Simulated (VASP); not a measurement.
# Ti3Nb (Pm-3m) in VASP: notebook, part 2 of 2

VASP 6.6.1. Earlier steps stand in the parts before.

**3. Single point, PBEsol**

File INCAR:

```
SYSTEM = Ti3Nb
ALGO = Normal ; EDIFF = 1E-6
ENCUT = 500 ; GGA = PS
GGA_COMPAT = .FALSE. ; ISIF = 2
ISMEAR = 1 ; LASPH = .TRUE.
LCHARG = .FALSE. ; LREAL = .FALSE.
LWAVE = .FALSE. ; NBANDS = 32
NELM = 120 ; PREC = Accurate
SIGMA = 0.1
```

File KPOINTS:

```
k-points
0
G
  6 6 6
  0 0 0
```

File POSCAR:

```
Ti3Nb
1.0
    4.1334330000      0.0000000000      0.0000000000
    0.0000000000      4.1334330000      0.0000000000
    0.0000000000      0.0000000000      4.1334330000
Ti Nb
3 1
Direct
    0.0000000000      0.5000000000      0.5000000000
    0.5000000000      0.0000000000      0.5000000000
    0.5000000000      0.5000000000      0.0000000000
    0.0000000000      0.0000000000      0.0000000000
```

Potentials or basis: VASP PAW PBE potentials, release 64 (Ti_sv, Nb_sv).

Launch:

```sh
$ cat potpaw_PBE.64/Ti_sv/POTCAR potpaw_PBE.64/Nb_sv/POTCAR > POTCAR
$ mpirun -np 1 vasp_std > vasp.out
```

OUTCAR:

```text
SYSTEM = Ti3Nb
   EDIFF = 1E-6
   ENCUT = 500
   GGA = PS
   ISIF = 2
   ISMEAR = 1
   LASPH = .TRUE.
   LREAL = .FALSE.
   NELM = 120
   PREC = Accurate

 ion  position               nearest neighbor table
   1  0.000  0.500  0.500-   4 2.92   4 2.92   4 2.92   4 2.92
   2  0.500  0.000  0.500-   4 2.92   4 2.92   4 2.92   4 2.92
   3  0.500  0.500  0.000-   4 2.92   4 2.92   4 2.92   4 2.92
   4  0.000  0.000  0.000-   1 2.92   2 2.92   3 2.92   1 2.92   2 2.92   1 2.92   3 2.92   1 2.92
                             2 2.92   3 2.92   2 2.92   3 2.92

  LATTYP: Found a simple cubic cell.
 ALAT       =     4.1334330000

  Lattice vectors:

 A1 = (   4.1334330000,   0.0000000000,   0.0000000000)
 A2 = (   0.0000000000,   4.1334330000,   0.0000000000)
 A3 = (   0.0000000000,   0.0000000000,   4.1334330000)

Analysis of symmetry for initial positions (statically):
=====================================================================
 Subroutine PRICEL returns:
 Original cell was already a primitive cell.

 Routine SETGRP: Setting up the symmetry group for a
[... 164 lines left out ...]

  energy without entropy =      -35.58504935  energy(sigma->0) =      -35.58235210

 E-fermi :   8.9004     XC(G=0): -11.8653

 val. band max:        8.8799012729   @ k =   0.3333   0.3333   0.1667
 cond. band min:       8.9262895790   @ k =   0.5000   0.5000   0.3333
 fundamental gap:      0.0463883061
 Fermi energy:         8.9003956575

 k-point     1 :       0.0000    0.0000    0.0000
  band No.  band energies     occupation
      1     -47.6720      2.00000
      2     -47.5519      2.00000
      3     -47.5519      2.00000
      4     -45.4551      2.00000
      5     -24.1987      2.00000
      6     -24.1987      2.00000
[... 689 lines left out ...]
     31       9.8001     -0.00000
     32       9.8001     -0.00000

------------------------ aborting loop because EDIFF is reached ----------------------------------------

  FORCE on cell =-STRESS in cart. coord.  units (eV):
  Direction    XX          YY          ZZ          XY          YZ          ZX
  --------------------------------------------------------------------------------------
  -------------------------------------------------------------------------------------
  Total       -2.3885174     -2.3885174     -2.3885174      0.0000000     -0.0000000      0.0000000
  in kB      -54.1883936    -54.1883936    -54.1883936      0.0000000     -0.0000000      0.0000000
  external PRESSURE =     -54.1883936 kB  Pullay stress =       0.0000000 kB

 VOLUME and BASIS-vectors are now :
 -----------------------------------------------------------------------------
  energy-cutoff  :      500.00
  volume of cell :       70.62
      direct lattice vectors                 reciprocal lattice vectors
     4.133433000  0.000000000  0.000000000     0.241929650  0.000000000  0.000000000
     0.000000000  4.133433000  0.000000000     0.000000000  0.241929650  0.000000000
     0.000000000  0.000000000  4.133433000     0.000000000  0.000000000  0.241929650

 POSITION                                       TOTAL-FORCE (eV/Angst)
 -----------------------------------------------------------------------------------
      0.00000      2.06672      2.06672         0.000000      0.000000      0.000000
      2.06672      0.00000      2.06672         0.000000      0.000000      0.000000
      2.06672      2.06672      0.00000         0.000000      0.000000      0.000000
      0.00000      0.00000      0.00000         0.000000      0.000000      0.000000
 -----------------------------------------------------------------------------------
    total drift:                                0.000000      0.000000     -0.000000

  FREE ENERGIE OF THE ION-ELECTRON SYSTEM (eV)
  ---------------------------------------------------
  free  energy   TOTEN  =       -35.5810034689 eV

  energy  without entropy=      -35.5850493512  energy(sigma->0) =      -35.58235210
```

OSZICAR:

```text
N       E                     dE             d eps       ncg     rms          rms(c)
DAV:   1     0.670441494344E+03    0.67044E+03   -0.24121E+04  1280   0.179E+03
DAV:   2     0.429368533278E+02   -0.62750E+03   -0.61395E+03  1280   0.583E+02
DAV:   3    -0.318919298564E+02   -0.74829E+02   -0.71248E+02  2176   0.177E+02
DAV:   4    -0.396235915064E+02   -0.77317E+01   -0.75333E+01  1944   0.540E+01
DAV:   5    -0.401014369578E+02   -0.47785E+00   -0.47574E+00  2016   0.123E+01    0.172E+01
DAV:   6    -0.367143120640E+02    0.33871E+01   -0.28947E+01  1752   0.452E+01    0.721E+00
DAV:   7    -0.357628834462E+02    0.95143E+00   -0.11067E+01  2080   0.162E+01    0.416E+00
DAV:   8    -0.355506018344E+02    0.21228E+00   -0.16982E+00  1688   0.853E+00    0.207E+00
DAV:   9    -0.355768293444E+02   -0.26228E-01   -0.21997E-01  1936   0.368E+00    0.477E-01
DAV:  10    -0.355811379069E+02   -0.43086E-02   -0.18605E-02  1800   0.841E-01    0.185E-01
DAV:  11    -0.355810550661E+02    0.82841E-04   -0.24508E-03  1776   0.317E-01    0.567E-02
DAV:  12    -0.355810116980E+02    0.43368E-04   -0.36058E-04  1800   0.147E-01    0.212E-02
DAV:  13    -0.355810112877E+02    0.41027E-06   -0.12754E-04  2104   0.698E-02    0.227E-02
DAV:  14    -0.355810033255E+02    0.79622E-05   -0.30820E-05  1736   0.443E-02    0.496E-03
DAV:  15    -0.355810034689E+02   -0.14342E-06   -0.42490E-06  1472   0.108E-02
   1 F= -.35581003E+02 E0= -.35582352E+02  d E =0.404588E-02
```

stdout:

```text
POSCAR found type information on POSCAR TiNb
 POSCAR found :  2 types and       4 ions
 scaLAPACK will be used
 -----------------------------------------------------------------------------
|                                                                             |
|                                                                             |
|     You enforced a specific xc type in the INCAR file but a different       |
|     I HOPE YOU KNOW WHAT YOU ARE DOING!                                     |
|                                                                             |
 -----------------------------------------------------------------------------

 LDA part: xc-table for (Slater+PW92), standard interpolation
 POSCAR, INCAR and KPOINTS ok, starting setup
 FFT: planning ... GRIDC
 FFT: planning ... GRID_SOFT
 FFT: planning ... GRID
 WAVECAR not read
 entering main loop
```

It took 70 s on 1 thread of Intel Xeon (Emerald Rapids), shared host; peak memory 0.19 GiB.

Results:

```yaml
Free_energy: -35.5810 eV
Pressure: -5.4 GPa
Band_gap_on_the_k_mesh: zero (an odd number of electrons rules out a gap without spin polarisation)
```

Caveat: the cell stands under tension; the PAW data sets were made with another functional, which shifts forces and pressure a little.

**4. Single point, PBEsol**

File INCAR:

```
SYSTEM = Ti3Nb
PREC = Accurate
ENCUT = 500
EDIFF = 1E-6
ISMEAR = 1
SIGMA = 0.2
LREAL = .FALSE.
LASPH = .TRUE.
NELM = 120
ALGO = Normal
ISIF = 2
LWAVE = .FALSE.
LCHARG = .FALSE.
GGA = PS
NBANDS = 32
GGA_COMPAT = .FALSE.
```

File KPOINTS:

```
regular mesh
0
G
  6 6 6
  0 0 0
```

POSCAR is that of step 3.

Launch:

```sh
$ cat potpaw_PBE.64/Ti_sv/POTCAR potpaw_PBE.64/Nb_sv/POTCAR > POTCAR
$ mpirun -np 1 vasp_std > vasp.out
```

Wall time 34 s (1 thread of Intel Xeon 8481C, shared host); peak memory 0.19 GiB.

Results (log left out):

- Free energy: -35.5740 eV
- Pressure: -5.5 GPa
- Band gap on the k mesh: zero (an odd number of electrons rules out a gap without spin polarisation)

Levels at points of the mesh, in eV from the Fermi level:
| k point | band 20 | band 21 | band 22 | band 23 | band 24 | band 25 | band 26 | band 27 | band 28 | band 29 |
| --- | --- | --- | --- | --- | --- | --- | --- | --- | --- | --- |
| (0.00, 0.00, 0.00) | -2.59 | -2.20 | -2.20 | -2.20 | 0.67 | 0.67 | 0.67 | 2.44 | 2.44 | 2.97 |
| (0.50, 0.00, 0.00) | -1.52 | -1.23 | -0.91 | -0.91 | -0.68 | -0.35 | -0.35 | 0.95 | 1.02 | 1.87 |
| (0.50, 0.50, 0.00) | -2.00 | -0.88 | -0.88 | -0.63 | -0.46 | -0.31 | -0.23 | -0.13 | -0.13 | 1.52 |
| (0.50, 0.50, 0.50) | -2.61 | 0.31 | 0.31 | 0.49 | 0.55 | 0.55 | 0.55 | 0.62 | 0.62 | 0.62 |

Caveat: the cell stands under tension; the PAW data sets were made with another functional, which shifts forces and pressure a little.

**5. Single point, PBEsol**

File INCAR:

```
ALGO = Normal
EDIFF = 1E-6
ENCUT = 500
GGA = PS
GGA_COMPAT = False
ISIF = 2
ISMEAR = 1
LASPH = True
LCHARG = False
LREAL = False
LWAVE = False
NBANDS = 32
NELM = 120
PREC = Accurate
SIGMA = 0.5
```

File KPOINTS:

```
k-points
0
Gamma
  6 6 6
```

POSCAR is that of step 4.

Launch:

```sh
$ cat potpaw_PBE.64/Ti_sv/POTCAR potpaw_PBE.64/Nb_sv/POTCAR > POTCAR
$ mpirun -np 1 vasp_std > vasp.out
```

Run time: 34 s. Hardware: 1 thread of Intel Xeon 8481C, shared host; peak memory 0.19 GiB.

The run converged. Its results:

```yaml
Free_energy: -35.5684 eV
Pressure: -5.3 GPa
Band_gap_on_the_k_mesh: zero (an odd number of electrons rules out a gap without spin polarisation)
```

Levels at points of the mesh, in eV from the Fermi level:
| k point | band 20 | band 21 | band 22 | band 23 | band 24 | band 25 | band 26 | band 27 | band 28 | band 29 |
| --- | --- | --- | --- | --- | --- | --- | --- | --- | --- | --- |
| (0.00, 0.00, 0.00) | -2.57 | -2.18 | -2.18 | -2.18 | 0.69 | 0.69 | 0.69 | 2.46 | 2.46 | 2.99 |
| (0.50, 0.00, 0.00) | -1.50 | -1.21 | -0.90 | -0.90 | -0.66 | -0.33 | -0.33 | 0.96 | 1.05 | 1.90 |
| (0.50, 0.50, 0.00) | -1.98 | -0.86 | -0.86 | -0.61 | -0.44 | -0.29 | -0.20 | -0.11 | -0.11 | 1.55 |
| (0.50, 0.50, 0.50) | -2.59 | 0.33 | 0.33 | 0.51 | 0.57 | 0.57 | 0.57 | 0.64 | 0.64 | 0.64 |

Caveat: the highest band is partly filled, so the run has too few bands; the cell stands under tension; the PAW data sets were made with another functional, which shifts forces and pressure a little.

**6. Summary**

| smearing | gap on the mesh (eV) | pressure (GPa) |
| --- | --- | --- |
| methfessel-paxton 0.3 eV | none | -5.4 |
| methfessel-paxton 0.1 eV | none | -5.4 |
| methfessel-paxton 0.2 eV | none | -5.5 |
| methfessel-paxton 0.5 eV | none | -5.3 |

Alike in all rows: task single point; level PBEsol; potentials or basis VASP PAW PBE potentials, release 64 (Ti_sv, Nb_sv); no spin polarisation; cell as given; k mesh 6 × 6 × 6; cutoff (eV) 500.

Caveats: the cell stands under tension; the PAW data sets were made with another functional, which shifts forces and pressure a little; the highest band is partly filled, so the run has too few bands (at least some runs).

Total energies depend on the potentials used, so only differences within one code and one set of settings carry meaning.

The gap in the log of VASP goes by the Fermi energy; the results here count the filled bands.